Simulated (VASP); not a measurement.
**A slab model of a few sheets of MnCl2**

Aim: model a few sheets of MnCl2 by a slab and find how far its highest filled level lies below the vacuum.

Calculated with VASP 6.6.1; r2SCAN, spin-polarised from a ferromagnetic start; plane waves and PAW (Cl, Mn).

Most raw output is cut from this account.

## 1. The starting structure

The cell holds 6 atoms: 4 Cl and 2 Mn. Its edges and angles: a = 3.686 Å, b = 3.686 Å, c = 23.735 Å, α = 90.0°, β = 90.0°, γ = 120.0°. It derives from MnCl2 (Scacchite). a few sheets cut from a layered arrangement of the crystal. Vacuum lies along c.

## 2. Relaxing the slab

All atoms relax at the fixed cell.

INCAR reads:

```
SYSTEM = MnCl2
PREC = Normal
ENCUT = 300
EDIFF = 1E-05
NELM = 120
ISMEAR = 0
SIGMA = 0.05
LREAL = .FALSE.
ALGO = Normal
METAGGA = R2SCAN
LASPH = .TRUE.
NBANDS = 35
ISPIN = 2
MAGMOM = 0 0 0 0 4 4
LMAXMIX = 4
LORBIT = 11
LWAVE = .FALSE.
LCHARG = .FALSE.
KPAR = 2
IBRION = 2
NSW = 40
ISIF = 2
EDIFFG = -0.03
POTIM = 0.4
MAXMIX = 40
IDIPOL = 3
LDIPOL = .TRUE.
DIPOL = 0.5 0.5 0.5
```

POSCAR reads:

```
MnCl2
1.0
    3.6860000000      0.0000000000      0.0000000000
   -1.8430000000      3.1921696380      0.0000000000
    0.0000000000      0.0000000000     23.7350000000
Cl Mn
4 2
Direct
    0.0000000000      0.0000000000      0.6840109540
    0.6666666670      0.3333333330      0.5613369850
    0.3333333330      0.6666666670      0.4386630150
    0.0000000000      0.0000000000      0.3159890460
    0.3333333330      0.6666666670      0.6226739700
    0.6666666670      0.3333333330      0.3773260300
```

KPOINTS reads:

```
Automatic mesh
0
Gamma
9 9 1
0 0 0
```

The projector-augmented-wave data sets are Cl and Mn (PBE family, release 64).

Run with:

```sh
$ mpirun -np 2 vasp_std
```

Elapsed: 2.6 min, on 2 MPI ranks of Intel Xeon 6975P-C (Granite Rapids), shared host; peak memory 0.48 GiB.

The magnetic state follows from one typed start and may not be the lowest. The gap is read on the k-mesh alone, so it is an upper bound where the band edges lie off the mesh. The PAW data sets were made with PBE, which is usual practice but a small mismatch for other functionals. The data set Mn keeps the semicore shell frozen, which is cheaper and a little less accurate. The run keeps the 12 symmetry operations of its start, so it cannot find a distortion of lower symmetry.

The steps of the relaxation:

| step | energy less that of the first step (eV) | largest force (eV/Å) |
| --- | --- | --- |
| 1 | 0.0000 | 0.5665 |
| 2 | -0.0344 | 0.4197 |
| 3 | -0.0762 | 0.0915 |
| 4 | -0.0765 | 0.0882 |
| 5 | -0.0765 | 0.0861 |
| 6 | -0.0773 | 0.0314 |
| 7 | -0.0773 | 0.0202 |

The atoms that moved most (Å):

| atom | dx | dy | dz | length |
| --- | --- | --- | --- | --- |
| Cl2 | 0.000 | 0.000 | 0.081 | 0.081 |
| Cl3 | 0.000 | 0.000 | -0.081 | 0.081 |
| Cl4 | 0.000 | 0.000 | 0.064 | 0.064 |
| Cl1 | 0.000 | 0.000 | -0.064 | 0.064 |
| Mn6 | 0.000 | 0.000 | -0.007 | 0.007 |
| Mn5 | 0.000 | 0.000 | 0.007 | 0.007 |

Final coordinates:

```xyz
6
Lattice="3.6860 0.0000 0.0000 -1.8430 3.1922 0.0000 0.0000 0.0000 23.7350" Properties=species:S:1:pos:R:3
Cl    0.0000    0.0000   16.1708
Cl    1.8430    1.0641   13.4043
Cl    0.0000    2.1281   10.3307
Cl    0.0000    0.0000    7.5642
Mn    0.0000    2.1281   14.7858
Mn    1.8430    1.0641    8.9492
```

Numbers from this step:

```
electronic cycles                                 : 55
electrons                                         : 42
free energy (TOTEN)                               : -63.3391 eV
Fermi energy                                      : -2.559 eV
moment of the cell, from the last line of the log : 9.998 μB
metallic                                          : no
dipole moment                                     : 0, 0, 0 e·Å
gap on the k-mesh                                 : 2.869 eV
least direct gap on the k-mesh                    : 2.947 eV
```

Spin moment in the PAW sphere by atom:

| atom | spin moment in the PAW sphere (μB) |
| --- | --- |
| Cl1 | 0.09 |
| Cl2 | 0.09 |
| Cl3 | 0.09 |
| Cl4 | 0.09 |
| Mn5 | 4.53 |
| Mn6 | 4.53 |

The run ended after 7 ionic steps, 0.077 eV below its first step, once the forces on the free atoms met EDIFFG = -0.03.

## 3. Vacuum level and density of states

A static run writes the electrostatic potential without exchange and correlation (LVHAR), which is flat in the vacuum and gives the level to count from. The dipole correction cancels the field that unlike faces would set up across the vacuum.

INCAR reads:

```
SYSTEM = MnCl2
PREC = Normal
ENCUT = 300
EDIFF = 1E-06
NELM = 120
ISMEAR = 0
SIGMA = 0.05
LREAL = .FALSE.
ALGO = Normal
METAGGA = R2SCAN
LASPH = .TRUE.
NBANDS = 45
ISPIN = 2
MAGMOM = 0 0 0 0 4 4
LMAXMIX = 4
LORBIT = 11
LWAVE = .FALSE.
LCHARG = .TRUE.
IDIPOL = 3
LDIPOL = .TRUE.
DIPOL = 0.5 0.5 0.5
LVHAR = .TRUE.
LVACPOTAV = .TRUE.
LELF = .TRUE.
NEDOS = 1500
```

POSCAR reads:

```
MnCl2
1.0
    3.6860000000      0.0000000000      0.0000000000
   -1.8430000000      3.1921696380      0.0000000000
    0.0000000000      0.0000000000     23.7350000000
Cl Mn
4 2
Direct
    0.0000000000      0.0000000000      0.6813070307
    0.6666666670      0.3333333330      0.5647491416
    0.3333333330      0.6666666670      0.4352508584
    0.0000000000      0.0000000000      0.3186929693
    0.3333333330      0.6666666670      0.6229530419
    0.6666666670      0.3333333330      0.3770469581
```

KPOINTS is that of step 2.

KPOINTS_OPT reads:

```
Line mode
14
Line-mode
Reciprocal
  0.00000000   0.00000000   0.00000000 GAMMA
  0.50000000   0.00000000   0.00000000 M

  0.50000000   0.00000000   0.00000000 M
  0.33333333   0.33333333   0.00000000 K

  0.33333333   0.33333333   0.00000000 K
  0.00000000   0.00000000   0.00000000 GAMMA
```

Run with:

```sh
$ mpirun -np 2 vasp_std
```

Run time: 2.6 min. Hardware: 2 MPI ranks; peak memory 0.43 GiB.

With spin, VASP writes an ELF for each channel.

This step gave:

| Item | Value |
| --- | --- |
| electronic cycles | 25 |
| free energy (TOTEN) | -63.3390 eV |
| Fermi energy | -2.610 eV |
| moment of the cell, from the last line of the log | 10.000 μB |
| least gap on mesh and path | 2.854 eV |
| least direct gap on mesh and path | 2.927 eV |
| vacuum levels | 4.048, 4.048 eV |
| ionisation potentials of the upper and lower face | 6.882, 6.882 eV |
| electron affinities of the upper and lower face | 4.028, 4.028 eV |

Spin up. Electronic bands along the path, in eV, zero at the valence-band top; v1 is the highest filled band, c1 the lowest empty one:

| point | v4 | v3 | v2 | v1 | c1 | c2 | c3 | c4 |
| --- | --- | --- | --- | --- | --- | --- | --- | --- |
| Γ | -0.03 | -0.03 | 0.00 | 0.00 | 4.41 | 4.96 | 6.00 | 6.05 |
| 0.46 of the way | -0.61 | -0.41 | -0.17 | -0.12 | 5.75 | 5.92 | 6.89 | 7.18 |
| M | -0.31 | -0.15 | -0.15 | -0.07 | 5.39 | 5.77 | 6.65 | 7.06 |
| 0.54 of the way | -0.39 | -0.37 | -0.27 | -0.22 | 5.97 | 6.24 | 7.53 | 7.93 |
| K | -0.46 | -0.40 | -0.40 | -0.33 | 6.44 | 6.44 | 8.19 | 8.50 |
| 0.46 of the way | -0.49 | -0.43 | -0.35 | -0.25 | 6.23 | 6.25 | 7.65 | 7.73 |
| Γ | -0.03 | -0.03 | 0.00 | 0.00 | 4.41 | 4.96 | 6.00 | 6.05 |

Of the projections kept (Cl, Mn), the largest for each band there; the rest of the weight can lie on other orbitals:

| point | v4 | v3 | v2 | v1 | c1 | c2 | c3 | c4 |
| --- | --- | --- | --- | --- | --- | --- | --- | --- |
| Γ | Mn 0.55 | Mn 0.55 | Mn 0.55 | Mn 0.55 | Cl 0.52 | Cl 0.54 | Mn 0.63 | Mn 0.56 |
| M | Mn 0.65 | Mn 0.58 | Mn 0.59 | Mn 0.56 | Mn 0.75 | Mn 0.71 | Mn 0.53 | Mn 0.54 |
| K | Mn 0.65 | Mn 0.64 | Mn 0.64 | Mn 0.62 | Mn 0.64 | Mn 0.64 | Mn 0.62 | Cl 0.50 |
| Γ | Mn 0.55 | Mn 0.55 | Mn 0.55 | Mn 0.55 | Cl 0.52 | Cl 0.54 | Mn 0.63 | Mn 0.56 |

The density of states has structure finer than the step of the table below, so its rows give means over 1 eV, whole bins alone (the curve runs from -12.0 to 10.8 eV). Peaks (eV: height): total up -4.0: 9.49, -2.1: 13.8, -1.6: 10.4, -0.3: 10.2; total down -2.7: 10.7, 3.9: 12.8, 4.3: 12.2, 10.6: 7.56; Cl s up 5.8: 0.122, 6.1: 0.120, 7.1: 0.189, 7.5: 0.107; Cl s down 7.3: 0.115, 7.6: 0.193, 8.2: 0.111, 8.5: 0.127; Cl p up -4.5: 3.29, -4.0: 3.49, -3.5: 3.04, -0.3: 3.50.

Means over bins of 0.087 eV. Table of density of states by energy, zero at the valence-band top; means over each step; 7 of 12 lines; values in states/eV/cell:

| energy (eV) | total up | total down | Cl s up | Cl s down | Cl p up | Cl p down | Mn s up |
| --- | --- | --- | --- | --- | --- | --- | --- |
| -6 | 0 | 0 | 0 | 0 | 0 | 0 | 0 |
| -5 | 2.26 | 0.418 | 0.0283 | 0.00232 | 0.953 | 0.200 | 0.139 |
| -4 | 5.40 | 3.43 | 0.0224 | 0.0382 | 2.12 | 1.75 | 0.0298 |
| -3 | 3.39 | 5.02 | 0.0137 | 0.00734 | 1.57 | 2.99 | 0.0115 |
| -2 | 6.69 | 3.12 | 0.0100 | 0.00718 | 1.26 | 2.04 | 0.0237 |
| -1 | 0.644 | 7.8e-4 | 0.00425 | 0 | 0.173 | 5.4e-4 | 4.8e-4 |
| 0 | 3.59 | 0 | 0.0152 | 0 | 1.21 | 0 | 3.2e-4 |
| 1 | 0 | 0 | 0 | 0 | 0 | 0 | 0 |
| 2 | 0 | 0 | 0 | 0 | 0 | 0 | 0 |
| 3 | 0 | 2.33 | 0 | 0.00230 | 0 | 0.0558 | 0 |
| 4 | 0.0110 | 6.61 | 0.00178 | 0.0255 | 7.0e-4 | 0.285 | 0.00227 |
| 5 | 0.259 | 1.06 | 0.0277 | 0.0163 | 0.0328 | 0.0729 | 0.0610 |
| 6 | 1.82 | 0.172 | 0.0678 | 0.0226 | 0.304 | 0.0133 | 0.545 |
| 7 | 1.45 | 1.33 | 0.0725 | 0.0731 | 0.0694 | 0.0932 | 0.0153 |
| 8 | 1.76 | 2.87 | 0.0445 | 0.0981 | 0.100 | 0.248 | 0.0140 |
| 9 | 3.13 | 2.30 | 0.0253 | 0.0350 | 0.185 | 0.124 | 0.0168 |
| 10 | 4.72 | 3.35 | 0.0172 | 0.0155 | 0.365 | 0.186 | 0.0144 |

The planar average of the electrostatic potential oscillates, so the rows of the table below give means over windows of 1 Å about each position, cut where the curve ends. Its maxima inside the range that stand out by 2 % of the span (Å: eV): 8.4: -2.38, 9.6: -2.45, 11.9: 6.28, 14.2: -2.45, 15.4: -2.38. Its minima: 7.6: -8.56, 8.9: -3.78, 10.3: -8.54, 13.4: -8.54, 14.8: -3.78, 16.2: -8.56.

Zero at the Fermi level. Planar average of the electrostatic potential against height; means over each step:

height (Å), planar average of the electrostatic potential (eV) and a bar from the least value:
```
        0       6.66 ##############################
        1       6.66 ##############################
        2       6.66 ##############################
        3       6.66 ##############################
        4       6.66 ##############################
        5       6.65 ##############################
        6       6.37 #############################
        7      -0.46 ##############
        8      -5.46 ##
        9      -3.28 #######
       10      -6.02 #
       11       0.93 #################
       12       5.96 ############################
       13      -2.65 #########
       14      -4.62 ####
       15      -3.22 ########
       16      -6.54 
       17       2.89 #####################
       18       6.54 ##############################
       19       6.66 ##############################
       20       6.66 ##############################
       21       6.66 ##############################
       22       6.66 ##############################
       23       6.66 ##############################
```

Density of states in the PAW spheres, an atom over height of the layer and energy from the Fermi level.

Values in states/eV, 22 rows by 6 columns, each cell a mean:
```
0.00 0.00 0.00 0.00 0.00 0.00
0.00 0.01 0.00 0.00 0.01 0.00
0.58 1.74 0.61 0.61 1.74 0.58
0.28 0.98 0.26 0.26 0.98 0.28
0.00 0.01 0.00 0.00 0.01 0.00
0.07 0.35 0.07 0.07 0.35 0.07
0.64 2.87 0.67 0.67 2.87 0.64
1.00 2.84 1.03 1.03 2.84 1.00
1.27 0.54 1.21 1.21 0.54 1.27
1.45 0.63 1.38 1.38 0.63 1.45
0.76 0.59 0.74 0.74 0.59 0.76
0.88 0.97 0.76 0.76 0.97 0.88
1.09 1.04 1.16 1.16 1.04 1.09
0.84 0.61 0.93 0.93 0.61 0.84
0.34 0.27 0.38 0.38 0.27 0.34
0.09 0.08 0.10 0.10 0.08 0.09
0.00 0.00 0.00 0.00 0.00 0.00
0.00 0.00 0.00 0.00 0.00 0.00
0.00 0.00 0.00 0.00 0.00 0.00
0.00 0.00 0.00 0.00 0.00 0.00
0.00 0.00 0.00 0.00 0.00 0.00
0.00 0.00 0.00 0.00 0.00 0.00
```
Columns: height of the layer (Å) from 7.6 to 16.2 (not evenly spaced); rows upwards: energy from the Fermi level (eV) from -7.9 to 0.5.

Spin down. The electronic bands at the labelled points (eV, zero at the valence-band top; v1 is the highest filled band, c1 the lowest empty one):

| point | v4 | v3 | v2 | v1 | c1 | c2 | c3 | c4 |
| --- | --- | --- | --- | --- | --- | --- | --- | --- |
| Γ | -1.81 | -1.76 | -1.76 | -1.70 | 3.29 | 3.29 | 3.29 | 3.29 |
| 0.46 of the way | -2.18 | -2.11 | -1.98 | -1.77 | 3.12 | 3.16 | 3.63 | 3.64 |
| M | -2.64 | -2.57 | -2.52 | -2.35 | 2.85 | 2.94 | 3.89 | 3.89 |
| 0.54 of the way | -2.63 | -2.53 | -2.47 | -2.34 | 3.21 | 3.29 | 3.81 | 3.82 |
| K | -2.53 | -2.47 | -2.46 | -2.46 | 3.56 | 3.56 | 3.75 | 3.76 |
| 0.46 of the way | -2.47 | -2.44 | -2.03 | -1.94 | 3.39 | 3.40 | 3.44 | 3.45 |
| Γ | -1.81 | -1.76 | -1.76 | -1.70 | 3.29 | 3.29 | 3.29 | 3.29 |

Of the projections kept (Cl, Mn), the largest for each band there; the rest of the weight can lie on other orbitals:

| point | v4 | v3 | v2 | v1 | c1 | c2 | c3 | c4 |
| --- | --- | --- | --- | --- | --- | --- | --- | --- |
| Γ | Cl 0.98 | Cl 0.98 | Cl 0.98 | Cl 0.99 | Mn 1.00 | Mn 1.00 | Mn 1.00 | Mn 1.00 |
| M | Cl 0.87 | Cl 0.86 | Cl 0.96 | Cl 0.89 | Mn 0.97 | Mn 0.96 | Mn 1.00 | Mn 1.00 |
| K | Cl 0.91 | Cl 0.90 | Cl 0.91 | Cl 0.91 | Mn 1.00 | Mn 1.00 | Mn 0.96 | Mn 0.96 |
| Γ | Cl 0.98 | Cl 0.98 | Cl 0.98 | Cl 0.99 | Mn 1.00 | Mn 1.00 | Mn 1.00 | Mn 1.00 |

Spin density in the ca plane at fractional y = 0.333, with atoms of Cl and Mn within 0.2 Å of it.

Values in e/Å³, 6 rows by 16 columns, each cell a mean:
```
0.0 0.0 0.0 0.0 0.0 0.0 0.0 0.0 0.4 0.2 0.0 0.0 0.0 0.0 0.0 0.0
0.0 0.0 0.0 0.0 0.0 0.0 0.0 0.1 2.7 1.5 0.0 0.0 0.0 0.0 0.0 0.0
0.0 0.0 0.0 0.0 0.0 0.0 0.0 0.0 1.9 1.1 0.0 0.0 0.0 0.0 0.0 0.0
0.0 0.0 0.0 0.0 0.0 0.0 0.0 0.0 0.2 0.1 0.0 0.0 0.0 0.0 0.0 0.0
0.0 0.0 0.0 0.0 0.0 0.0 0.0 0.0 0.0 0.0 0.0 0.0 0.0 0.0 0.1 0.0
0.0 0.0 0.0 0.0 0.0 0.0 0.0 0.0 0.0 0.0 0.0 0.0 0.0 0.0 0.1 0.0
```
Columns run along c (16.0 Å, from fractional 0.01 to 0.68 of the cell), rows up along a (3.7 Å). Atoms in or near the plane, at fractional coordinates: Cl at (0.56, 0.67), Mn at (0.38, 0.67).

Electrostatic potential energy in the ca plane at fractional y = 0.333, with atoms of Cl and Mn within 0.2 Å of it. With pseudopotentials it is smooth inside the atoms' cores, unlike the true potential.

Ten even steps from '0' (-33 eV) to '9' (4 eV), each cell a mean:
```
99999999999999999999987656789999999867888889
99999999999999999999875323589999997200589999
99999999999999999999873101478999994000179999
99999999999999999999873001478999984000179999
99999999999999999999875223589999996100489999
99999999999999999999987556789999998756888889
99999999999999999999888888888999999988887888
99999999999999999998888888888899999998877788
99999999999999999998888999888899999998877778
99999999999999999999888888888999999998887888
```
Columns run along c (16.0 Å, from fractional 0.01 to 0.68 of the cell; values clipped at the 3rd and 97th percentile), rows up along a (3.7 Å). Atoms in or near the plane, at fractional coordinates: Cl at (0.56, 0.67), Mn at (0.38, 0.67).

Valence density in the ca plane at fractional y = 0.333, with atoms of Cl and Mn within 0.2 Å of it. It is the smooth field of the valence electrons, not physical close to the nuclei.

Ten steps, logarithmic in the rise over the least value, from '0' (0.0 e/Å³) to '9' (5.2 e/Å³), each cell a mean:
```
00000000000000000012233343332210013555432222
00000000000000000001224776421100135677642111
00000000000000000001136998521000146767753110
00000000000000000001136998521000146767753110
00000000000000000001224787421100135777642111
00000000000000000012233444332210123565432222
00000000000000000123333222333321012333322333
00000000000000000124443222344321000112223344
00000000000000000124443222344321000112223344
00000000000000000123433222333321001233322334
```
Columns run along c (16.0 Å, from fractional 0.01 to 0.68 of the cell), rows up along a (3.7 Å). Atoms in or near the plane, at fractional coordinates: Cl at (0.56, 0.67), Mn at (0.38, 0.67).

The map of layer states is cut here 0.5 eV above the Fermi level, so it leaves out the states above that.

The vacuum level lies 6.88 eV above the highest filled level at the upper face; both faces agree, as the slab has next to no dipole.

The program found no field-free point at its default tolerance, but its printed level agrees with the flat part of the planar average.

## 4. Derived quantities

This step: slab, r2SCAN; plane waves and PAW (VASP 6.6.1).

No new run; the numbers come from the runs before.

This step gave:

```yaml
ionisation_potential_at_the_upper_face: 6.882 eV
```

## 5. Summary of results

```json
{
  "ionisation potential of the clean slab": "6.88 eV"
}
```

The ionisation potential is 6.88 eV at both faces. The atom that ends on top (Cl) moved inwards by 0.06 Å, counted from the mean of all atoms. The largest moment is 4.53 μB. Semilocal band edges put the ionisation potential too low and the gap too small. The cell in the plane was kept as given and was not relaxed here. The slab has a gap, so the level below the vacuum is counted from the highest filled level.

[Lines on the potential files, build, host, timing and source positions are cut from VASP's logs without a mark.]

[Logs are printed without paths, hosts, clocks, repeated set-up lines and the standing remarks that a program may print on its own settings, such as how far it seeks lower states.]

[Hosts, paths, dates, database ids (printed as entryN), source tags and the programs' standing remarks are cut or masked in the printed files.]

[Runs that stopped without an error message from VASP are left out.]

[In band tables of VASP the shares of atoms and orbitals are scaled to a sum of 1 inside the atoms' spheres.]
